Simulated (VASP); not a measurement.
Crystal: Ba2NF.

```
Ba F N
1.0
     4.10820    0.00000    0.00000
     0.00000    4.10820    0.00000
     0.00000    0.00000    5.59876
Ba F N
2 1 1
Direct
  0.50000 0.50000 0.50000
  0.00000 0.00000 0.00000
  0.50000 0.50000 0.00000
  0.00000 0.00000 0.50000
```

The cell comes from a database or a generator and needn't be the stable form of this composition.

Base run:

* Program: VASP 6.6.1
* Functional: RPBE
* Potentials or basis: VASP PAW PBE potentials, release 64 (Ba_sv, F, N)
* Cutoff: 520 eV
* k mesh: 5 × 5 × 4
* Occupations: fermi-dirac, width 0.05 eV
* Spin: no spin polarisation

Its results: pressure 2.2 GPa.

Task: The run is repeated on the same cell with these changes: functional from RPBE to AM05. What comes out?

Result: Pressure -1.7 GPa.

AM05 binds more tightly than RPBE, so the same cell stands under less pressure.

Caveats: the PAW data sets were made with another functional, which shifts forces and pressure a little.

Wall times with 4 atoms in the input: RPBE band structure, 2.1 min; AM05 band structure, 2.1 min. They ran on one MPI rank of AMD EPYC 7R13 (Zen 3). Launch command: `mpirun -np 1 vasp_std > vasp.out`. This isn't a like-for-like benchmark. The hosts were shared, so the times are rough.
